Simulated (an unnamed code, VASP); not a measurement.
## Cross-check of MoP between VASP and the unnamed code

Wanted: the spread between two codes on one cell, functional and k mesh. The cell is taken from a series of runs on this material, whose earlier steps may have relaxed, scaled, displaced or heated it; both programs get it as it stands.

Calculated with the unnamed code; plane waves, with VASP 6.6.1 beside it; PBEsol.

## 1. Starting point

The structure is hexagonal, space group P-6m2 (No. 187). Conventional cell: a = 3.206 Å, b = 3.206 Å, c = 3.175 Å, α = 90.00°, β = 90.00°, γ = 120.00°. Nearest to Mo lie 6 P at 2.44 Å. Nearest to P lie 6 Mo at 2.44 Å. Farther neighbours are not listed.

Coordinates:

```cif
data_structure
_symmetry_space_group_name_H-M 'P 1'
_symmetry_Int_Tables_number 1
_cell_length_a 3.2062
_cell_length_b 3.2062
_cell_length_c 3.1746
_cell_angle_alpha 90.000
_cell_angle_beta 90.000
_cell_angle_gamma 120.000
_cell_volume 28.26
loop_
_atom_site_label
_atom_site_type_symbol
_atom_site_fract_x
_atom_site_fract_y
_atom_site_fract_z
_atom_site_occupancy
Mo1 Mo 0.00000 0.00000 0.00000 1
P2 P 0.33333 0.66667 0.50000 1
```

## 2. The unnamed code: relaxation of cell and atoms, PBEsol

The unnamed code runs on its PAW soft_1 files.

The relaxed volume is the usual yardstick between codes: in a stiff, nearly cubic crystal its relative difference is about their pressure difference at one cell divided by the bulk modulus.

Contents of input.yaml:

```yaml
crystal:
  lattice:
    - [3.2061585417, 0.0, 0.0]
    - [-1.6030792709, 2.7766147457, 0.0]
    - [0.0, 0.0, 3.1745978879]
  atoms:
    - { symbol: Mo, position: [0.0, 0.0, 0.0] }
    - { symbol: P, position: [0.3333333333, 0.6666666667, 0.5] }
kpoints:
  mp_grid: { grid: [18, 18, 16] }
hamiltonian:
  xc: pbesol
  pseudopotentials: { kind: paw, paw: { folder: soft_1 }, xc_functional: pbe }
scf:
  occupations: { method: fermi_dirac, width: 0.15 }
output:
  forces: true
  stress: true
  eigenvalues: true
relax:
  adjacent_minimum: "off"
  f_tol: 0.001
  max_steps: 60
  cell: { stress_tol: 0.01 }
```

Started as:

```bash
> dft run input.yaml --threads 4 --pin off --max-ram 8192MiB --backend cpu --events-out ev --progress --plain --runs-dir out
```

Numbers of over 12 decimals in the logs are rounded to 6 here.

The log of the run:

```text
Engine: dft, x86_64-unknown-linux-gnu
Pseudopotentials: kind: paw
Pseudopotential: Mo, paw, valence charge 14, recommended cutoff 420 eV (normal), soft_1/Mo.paw
Pseudopotential: P, paw, valence charge 5, recommended cutoff 420 eV (normal), soft_1/P.paw
Functional definition: PBEsol
  exchange = pbesol_x
  correlation = pbesol_c
Crystal: 2 atoms, lattice volume = 28.261 Å³
Basis set: ecut = 420 eV, 551 PW (Γ), exchange–correlation on 48×48×48 points (8 copies of the dense FFT grid, shifted against one another)
Bands: 14, of which v1, the nominal top of the filled ones, is band 10 counted from 1 (9 counted from 0)
Symmetry: 12 space group operations
Space group: P-6m2 (ITA 187), of the structure as read, at distance tolerance 3.0e-5 Å
k-points: 333 of 5184 (time reversal used)
Non-local potential: Mo, projectors of the file, l = 0: 3, l = 1: 2, l = 2: 2, l = 3: 1
Non-local potential: P, projectors of the file, l = 0: 2, l = 1: 2, l = 2: 1
PAW form: soft (Blöchl's): semilocal exchange-correlation on the pseudo side does not see the compensation charge
PAW frozen core: Mo, regenerated for the run's functional, and the local potential with it (the file was generated under x = pbe(κ = 0.804, μ = 0.219515), c = pbe(β = 0.066725))
PAW frozen core: P, regenerated for the run's functional, and the local potential with it (the file was generated under x = pbe(κ = 0.804, μ = 0.219515), c = pbe(β = 0.066725))
PAW one-centre angular grid: Mo, 590 points (default); XC on 64 Gauss nodes
PAW one-centre angular grid: P, 110 points (default); XC on 64 Gauss nodes
Initial density: superposition of atomic densities (chi_scale 0.1, normalization cell, long waves kept (reshape's long-wave potential 0.00 eV rms))
Initial wavefunctions: pseudopotential atomic-orbital guess
Functional: x = pbesol(κ = 0.804, μ = 0.123457), c = pbesol(β = 0.046)
SCF iter   1: F=—  HF=-5640.096567 eV  |F-HF|=—  |Δ(HF+E_count)|=         —  Δρ=9.63e-2  dr2=3.71e0  ethr=3.10e-3  ⟨swp⟩=5.2  Hψ=26717  notcnv=0
preconditioner: auto → none  [metal: Δε(μ)=0.037 eV  Ē_g=9.378 eV  σ=0.150 eV  W_gap=0.06  n_scr=8 (ndim 8)  ℏωp=23.2 eV  f_vac=0.000  D(μ)=0.83/eV (n_scr^D=8)  sad-step TF]
SCF iter   2: F=—  HF=-5639.536206 eV  |F-HF|=—  |Δ(HF+E_count)|=   5.60e-1  Δρ=6.48e-2  dr2=1.72e0  ethr=3.10e-3  ⟨swp⟩=2.2  Hψ=8985  notcnv=0
SCF iter   3: F=—  HF=-5639.097374 eV  |F-HF|=—  |Δ(HF+E_count)|=   4.39e-1  Δρ=3.60e-3  dr2=1.79e-3  ethr=3.10e-3  ⟨swp⟩=3.1  Hψ=9382  notcnv=0
SCF iter   4: F=—  HF=-5639.097737 eV  |F-HF|=—  |Δ(HF+E_count)|=   3.63e-4  Δρ=8.80e-4  dr2=1.69e-4  ethr=9.40e-6  ⟨swp⟩=2.5  Hψ=10133  notcnv=0
SCF iter   5: F=—  HF=-5639.097735 eV  |F-HF|=—  |Δ(HF+E_count)|=   2.61e-6  Δρ=1.76e-4  dr2=6.95e-6  ethr=8.89e-7  ⟨swp⟩=2.1  Hψ=7259  notcnv=0
SCF iter   6: F=—  HF=-5639.097737 eV  |F-HF|=—  |Δ(HF+E_count)|=   2.28e-6  Δρ=2.77e-5  dr2=9.59e-8  ethr=5.26e-10  ⟨swp⟩=4.2  Hψ=24987  notcnv=0
SCF iter   7: F=-5639.097737 eV  HF=-5639.097737 eV  |F-HF|=1.94e-9  |Δ(HF+E_count)|=   4.13e-8  Δρ=4.78e-6  dr2=4.05e-9  ethr=5.05e-10  ⟨swp⟩=2.5  Hψ=15994  notcnv=0
SCF 1 converged in 7 iterations: F = -5639.097737 eV  dr2 = 4.05e-9
  greatest PAW one-centre occupation: 0.999 electrons in one spin orbital (limit 2), on the Mo atom at site 0 (counted from 0), in its partial waves of l = 0
relax step   1: F+E_penalty+E_count = -5639.09773698 eV  Δ(F+E_penalty+E_count) = +0.000e0 eV  max|allowed force component| = 9.252e-18 eV/Å  Δτ_max = 0.0000 Å  P = +0.215 GPa  Ω = 28.261 Å³  (7 SCF iters, dr2 threshold 1.00e-7 eV, accepted)
[...]
relax step   3: F+E_penalty+E_count = -5639.09781033 eV  Δ(F+E_penalty+E_count) = -7.335e-5 eV  max|allowed force component| = 9.252e-18 eV/Å  Δτ_max = 0.0000 Å  P = +0.012 GPa  Ω = 28.295 Å³  energy of the carried Pulay correction = -3.838e-6 eV  (6 SCF iters, accepted)
[...]
relax step   4: F+E_penalty+E_count = -5639.09781025 eV  Δ(F+E_penalty+E_count) = +8.143e-8 eV  max|allowed force component| = 2.776e-17 eV/Å  Δτ_max = 0.0000 Å  P = +0.003 GPa  Ω = 28.296 Å³  energy of the carried Pulay correction = -3.983e-6 eV  (6 SCF iters, dr2 threshold 9.34e-10 eV, accepted)
[...]
relax step   5: F+E_penalty+E_count = -5639.09781435 eV  Δ(F+E_penalty+E_count) = -4.107e-6 eV  max|allowed force component| = 2.776e-17 eV/Å  Δτ_max = 0.0000 Å  P = +0.003 GPa  Ω = 28.296 Å³  stress off target by 4.09e-3 GPa  SCF on the basis re-selected at this cell (its energy is not comparable with the rows above)  (8 SCF iters)
basis re-selected at this cell: Δ(F+E_penalty+E_count) = -4.107e-6 eV, ΔP = +0.000 GPa vs the last step (what re-selecting the basis moved, of the pressure what is left beyond the Pulay correction that the steps carried, after the strain that the cell walked since its last selection, with what the two solves' SCF thresholds leave and, on support functions, any second-order correction that the steps lacked; it is no m [...]
SCF converged after 8 iterations
Free energy (F): -5639.097814 eV
Harris-Foulkes:  -5639.097814 eV  (|F-HF|=0.00e0)
Internal energy: -5639.039964 eV  (E = F + TS)
E sigma→0 (E₀):  -5639.068889 eV
Entropy (-TS):   -0.057851 eV (-28.925 meV/atom)
Fermi energy:    17.437966 eV
--- Per-component energies (eV) ---
  E_band       = -59.415856
  E_kinetic    = 497.059557
  E_local      = -999.535328  (includes V_loc(G=0)·N_el)
  E_nonlocal   = 182.895342
  E_hartree    = 356.418999
  E_xc         = -250.018032
  E_vxc        = -283.790790  (∫ρ·V_xc dr)
  E_paw        = -3697.903320  (= ΣΔE_a)
  E_vpaw       = -168.882681  (= ΣTr[D̂ρ^β])
  E_aug_tail   = 0.000045  (compensation charges beyond the density's cutoff)
  E_ewald      = -1728.212623
  E_core_change = 0.255396  (= ΣΔE_core)
  E_smearing   = -0.057851  (= −TS)
  E_closure    = 0.000000  (closes the sum)
  Σ components = -5639.097814   (vs F -5639.097814, Δ=0.00e0)
--- Forces (eV/Å), atoms counted from 1 ---
  atom   1  Mo    -0.00000000    -0.00000000     0.00000000
  atom   2  P      0.00000000    -0.00000000    -0.00000000
  max |Σ_I F_I| component: 2.04e-16 eV/Å
--- Stress (GPa, compression-positive) ---
        0.001994      -0.000000      -0.000000
       -0.000000       0.001994      -0.000000
       -0.000000      -0.000000       0.004092
  P = ⅓ Tr σ = 0.0027 GPa (0.027 kbar)
--- Band table (eV; the first three rows and the last of 333) ---
  k-point 0: bands = [... 6 lower, 14.0598, 14.0598, 16.7705, 17.7121, 17.7121, 21.6389, 21.6389, 22.9547]
  k-point 1: bands = [... 6 lower, 14.0905, 14.0905, 16.7278, 17.5369, 17.5369, 21.7866, 21.7866, 23.0078]
  k-point 2: bands = [... 6 lower, 14.1794, 14.1794, 16.6844, 17.1172, 17.1172, 22.0454, 22.0454, 23.1590]
  k-point 332: bands = [... 6 lower, 11.6590, 14.1891, 16.0621, 18.9963, 20.8446, 21.7110, 21.7487, 22.4406]
--- Relaxed structure (4 steps of the walk, 3 accepted, 1 SCFs on fresh bases) ---
  F+E_penalty+E_count = -5639.09781435 eV   max|allowed force component| = 2.776e-17 eV/Å   (the final SCF, on the basis selected at the relaxed cell)
  cell:  # Å, volume = 28.2956 Å³
    - [3.209555, 2.8898146443741748e-11, 0]
    - [-1.604778, 2.779556, 0]
    - [0, 0, 3.171747]
  atoms:
    - { symbol: Mo, position: [0, -3.700743415524894e-17, 0] }
    - { symbol: P, position: [0.333333, 0.666667, 0.5] }
```

It took 33 s on 4 threads of Intel Xeon at 2.50GHz (Skylake/Cascade Lake), shared host; peak memory 0.52 GiB.

## 3. VASP: relaxation of cell and atoms, PBEsol

The same cell, functional, mesh and smearing now go to VASP, with its own data sets.

Lines of VASP's logs that name or quote its potential files are left out.

Contents of INCAR:

```
SYSTEM = MoP
PREC = Accurate
ENCUT = 500
EDIFF = 1E-07
NELM = 120
ISMEAR = -1
SIGMA = 0.15
LREAL = .FALSE.
ALGO = Normal
GGA = PS
NBANDS = 15
LASPH = .TRUE.
LORBIT = 11
LWAVE = .FALSE.
LCHARG = .FALSE.
ISIF = 3
IBRION = 2
NSW = 80
EDIFFG = -0.005
GGA_COMPAT = .FALSE.
NELMIN = 4
KPAR = 2
```

Contents of POSCAR:

```
MoP
1.0
    3.2061590000      0.0000000000      0.0000000000
   -1.6030790000      2.7766150000      0.0000000000
    0.0000000000      0.0000000000      3.1745980000
Mo P
1 1
Direct
    0.0000000000      0.0000000000      0.0000000000
    0.3333331093      0.6666664266      0.5000000000
```

Contents of KPOINTS:

```
Automatic mesh
0
Gamma
18 18 16
0 0 0
```

Potentials, in the order of the species: Mo_sv and P (PBE family, release 64).

Started as:

```bash
> mpirun -np 2 vasp_std
```

The log of the run:

```text
[banner, memory and clock lines left out]
running    2 mpi-ranks, on    1 nodes
 distrk:  each k-point on    1 cores,    2 groups
 distr:  one band on    1 cores,    1 groups

 POSCAR found type information on POSCAR MoP
 POSCAR found :  2 types and       2 ions
|                                                                             |
|               ----> ADVICE to this user running VASP <----                  |
|                                                                             |
|     You enforced a specific xc type in the INCAR file but a different       |
|     [... a line on the potential file left out ...]
|     I HOPE YOU KNOW WHAT YOU ARE DOING!                                     |
|                                                                             |

 LDA part: xc-table for (Slater+PW92), standard interpolation
 POSCAR, INCAR and KPOINTS ok, starting setup
 FFT: planning ... GRIDC
 FFT: planning ... GRID_SOFT
 FFT: planning ... GRID
 WAVECAR not read
 entering main loop
       N       E                     dE             d eps       ncg     rms          rms(c)
DAV:   1     0.113933008428E+03    0.11393E+03   -0.98308E+03 10038   0.117E+03
DAV:   2    -0.177825847950E+02   -0.13172E+03   -0.12869E+03 12398   0.322E+02
DAV:   3    -0.201228511165E+02   -0.23403E+01   -0.23231E+01 12167   0.413E+01
DAV:   4    -0.201334237120E+02   -0.10573E-01   -0.10571E-01 12181   0.318E+00
DAV:   5    -0.201335112666E+02   -0.87555E-04   -0.87556E-04 12300   0.274E-01    0.235E+01
DAV:   6    -0.191403856346E+02    0.99313E+00   -0.41331E+00 10963   0.173E+01    0.554E+00
DAV:   7    -0.190955420297E+02    0.44844E-01   -0.18781E-01 10270   0.377E+00    0.412E+00
DAV:   8    -0.190806575934E+02    0.14884E-01   -0.32644E-02 12741   0.139E+00    0.304E-01
DAV:   9    -0.190805378886E+02    0.11970E-03   -0.63425E-04 10956   0.238E-01    0.192E-01
DAV:  10    -0.190805105085E+02    0.27380E-04   -0.21711E-04 12398   0.145E-01    0.303E-02
DAV:  11    -0.190805093918E+02    0.11167E-05   -0.14467E-05 10998   0.364E-02    0.176E-02
DAV:  12    -0.190805092883E+02    0.10343E-06   -0.55618E-07 12412   0.608E-03    0.229E-03
DAV:  13    -0.190805091859E+02    0.10241E-06   -0.20123E-08  5695   0.129E-03    0.643E-04
DAV:  14    -0.190805091753E+02    0.10602E-07   -0.35081E-09  5436   0.502E-04
   1 F= -.19080509E+02 E0= -.19051732E+02  d E =-.190805E+02
[...]
2 F= -.19080254E+02 E0= -.19051095E+02  d E =0.255095E-03
[...]
3 F= -.19080650E+02 E0= -.19051731E+02  d E =-.140689E-03
 curvature:  -0.19 expect dE=-0.149E-04 dE for cont linesearch -0.754E-08
 trial: gam= 0.09654 g(F)=  0.138E-42 g(S)=  0.790E-04 ort = 0.552E-05 (trialstep = 0.874E+00)
 search vector abs. value=  0.872E-04
 bond charge predicted
       N       E                     dE             d eps       ncg     rms          rms(c)
DAV:   1    -0.190809126189E+02   -0.26271E-03   -0.96778E-03 10123   0.954E-01    0.876E-02
DAV:   2    -0.190807258178E+02    0.18680E-03   -0.27836E-04 11796   0.139E-01    0.403E-02
DAV:   3    -0.190806801501E+02    0.45668E-04   -0.11869E-04 11971   0.889E-02    0.926E-03
DAV:   4    -0.190806801464E+02    0.37576E-08   -0.25206E-06 10823   0.127E-02    0.443E-03
DAV:   5    -0.190806800432E+02    0.10319E-06   -0.18441E-07 11909   0.315E-03    0.104E-03
DAV:   6    -0.190806800546E+02   -0.11368E-07   -0.20334E-08  5324   0.106E-03
   4 F= -.19080680E+02 E0= -.19051708E+02  d E =-.301905E-04
 trial-energy change:   -0.000030  1 .order   -0.000030   -0.000070    0.000010
 step:   0.7651(harm=  0.7608)  dis= 0.00000  next Energy=   -19.080681 (dE=-0.308E-04)
 reached required accuracy - stopping structural energy minimisation
```

From OUTCAR (step 3):

```text
ion  position               nearest neighbor table
   1  0.000  0.000  0.000-   2 2.44   2 2.44   2 2.44   2 2.44   2 2.44   2 2.44
   2  0.333  0.667  0.500-   1 2.44   1 2.44   1 2.44   1 2.44   1 2.44   1 2.44

  LATTYP: Found a hexagonal cell.
 ALAT       =     3.2061590000
 C/A-ratio  =     0.9901561339

 Subroutine GETGRP returns: Found 12 space group operations
 (whereof 12 operations were pure point group operations)

The static configuration has the point symmetry D_3h.

 Found    333 irreducible k-points:

   k-points           NKPTS =    333   k-points in BZ     NKDIM =    333   number of bands    NBANDS=     15

   dimension x,y,z NGX =    24 NGY =   24 NGZ =   24
   dimension x,y,z NGXF=    48 NGYF=   48 NGZF=   48

   ENCUT  =  500.0 eV  36.75 Ry    6.06 a.u.   5.85  5.85  5.79*2*pi/ulx,y,z

   NELECT =      19.0000    total number of electrons

 k-points in reciprocal lattice and weights: Automatic mesh
   0.00000000  0.00000000  0.00000000       0.000
   0.05555556 -0.00000000  0.00000000       0.001
   0.11111111 -0.00000000  0.00000000       0.001
   0.16666667  0.00000000  0.00000000       0.001
   0.22222222  0.00000000  0.00000000       0.001
   0.27777778 -0.00000000  0.00000000       0.001
   0.33333333 -0.00000000  0.00000000       0.001
   0.38888889 -0.00000000  0.00000000       0.001
   0.44444444  0.00000000  0.00000000       0.001
[...]
0.33333333  0.27777778  0.50000000       0.002
   0.33333333  0.33333333  0.50000000       0.000

 average (electrostatic) potential at core
       1 -69.5700       2 -77.0701

 E-fermi :  12.0365

 k-point     1 :       0.0000    0.0000    0.0000
  band No.  band energies     occupation
    ...
      5      -1.9893      2.00000
      6       7.7201      2.00000
      7       8.6565      2.00000
      8       8.6565      2.00000
      9      11.3660      1.97737
     10      12.3116      0.27563
     11      12.3116      0.27562
     12      16.2333      0.00000
     13      16.2333      0.00000
     14      17.5603      0.00000
    ...

 k-point     2 :       0.0556   -0.0000    0.0000
  band No.  band energies     occupation
    ...
      5      -1.9311      2.00000
      6       7.7013      2.00000
      7       8.5907      2.00000
      8       8.7071      2.00000
      9      10.9690      1.99838
     10      12.2875      0.31600
     11      12.7534      0.01666
     12      15.9670      0.00000
     13      16.1125      0.00000
     14      17.7758      0.00000
    ...

 k-point     3 :       0.1111   -0.0000    0.0000
  band No.  band energies     occupation
    ...
      5      -1.7592      2.00000
      6       7.5726      2.00000
      7       8.4909      2.00000
      8       8.8558      2.00000
      9      10.3577      1.99997
     10      12.2193      0.45647
     11      13.4935      0.00012
     12      15.3436      0.00000
     13      15.8036      0.00000
     14      18.3139      0.00000
    ...

  Total       -0.0007930     -0.0007930      0.0091914     -0.0000000     -0.0000000      0.0000000
  in kB       -0.0448381     -0.0448381      0.5197264     -0.0000000     -0.0000000      0.0000000
  external PRESSURE =       0.1433501 kB  Pullay stress =       0.0000000 kB

  energy-cutoff  :      500.00
  volume of cell :       28.33
      direct lattice vectors                 reciprocal lattice vectors
     3.211259168  0.000000001 -0.000000000     0.311404327  0.179789325  0.000000000
    -1.605629082  2.781031874  0.000000000    -0.000000000  0.359578763  0.000000000
    -0.000000000 -0.000000000  3.172747857     0.000000000 -0.000000000  0.315184202

 POSITION                                       TOTAL-FORCE (eV/Angst)
 -----------------------------------------------------------------------------------
     -1.60563      2.78103      0.00000        -0.000000     -0.000000      0.000000
      0.00000      1.85402      1.58637         0.000000      0.000000      0.000000
 -----------------------------------------------------------------------------------
    total drift:                                0.000035      0.000082      0.000000

  FREE ENERGIE OF THE ION-ELECTRON SYSTEM (eV)
  ---------------------------------------------------
  free  energy   TOTEN  =       -19.0806800546 eV

  energy  without entropy=      -19.0227367311  energy(sigma->0) =      -19.05170839

 reached required accuracy - stopping structural energy minimisation

 total charge
# of ion       s       p       d       tot
------------------------------------------
    1        2.279   6.199   4.156  12.634
    2        1.010   1.511   0.000   2.521
--------------------------------------------------
tot          3.289   7.711   4.156  15.156

[... 3 further parts left out ...]
```

CONTCAR:

```
MoP
   1.00000000000000
     3.2112591678920328    0.0000000009190631   -0.0000000000000000
    -1.6056290823547139    2.7810318738178288    0.0000000000000000
    -0.0000000000000000   -0.0000000000000000    3.1727478573604935
  Mo              P
     1     1
Direct
     0.0000000000000000    1.0000000000000000    0.0000000000000000
     0.3333331092999998    0.6666664266000026    0.5000000000000000
```

This run has no spin polarisation. Its electron count is odd, so without a moment it is a metal by construction. The PAW data sets were made with PBE, which is usual practice but a small mismatch for other functionals. The run keeps the 12 symmetry operations of its start, so it cannot find a distortion of lower symmetry.

## 4. Side by side

Known differences besides the potentials themselves: the cutoff is 420 eV in the unnamed code and 500 eV in VASP; the unnamed code makes its cores anew for this functional, VASP keeps those of its PBE data sets; the unnamed code adds a Pulay correction to the stress that steers its cell, VASP none. Total energies have different zeros and are not compared.

The two programs side by side:

```tsv
quantity	unnamed code	VASP	difference
volume (Å³)	28.30	28.33	-0.14 %
edge a after relaxation, in the typed setting (Å)	3.210	3.211	-0.05 %
edge c after relaxation, in the typed setting (Å)	3.172	3.173	-0.03 %
```

## 5. Outcome

```
difference in volume (relaxation of cell and atoms, PBEsol) : -0.14 %
```

**Reading.** The difference in volume is -0.14 % (relaxation of cell and atoms, PBEsol), within the 1.2 % picked in this series as the mark of a large difference, as far as the stopping tolerances let one tell. How closely two codes agree says nothing of how well the functional describes the real material.

[Lines on the potential files, build, host, timing and source positions are cut from VASP's logs without a mark.]

[Logs are printed without paths, hosts, clocks, repeated set-up lines and the standing remarks that a program may print on its own settings, such as how far it seeks lower states.]

[Hosts, paths, dates, database ids (printed as entryN), source tags and the programs' standing remarks are cut or masked in the printed files.]

[VASP runs that did not converge can be left out without a line of their own.]
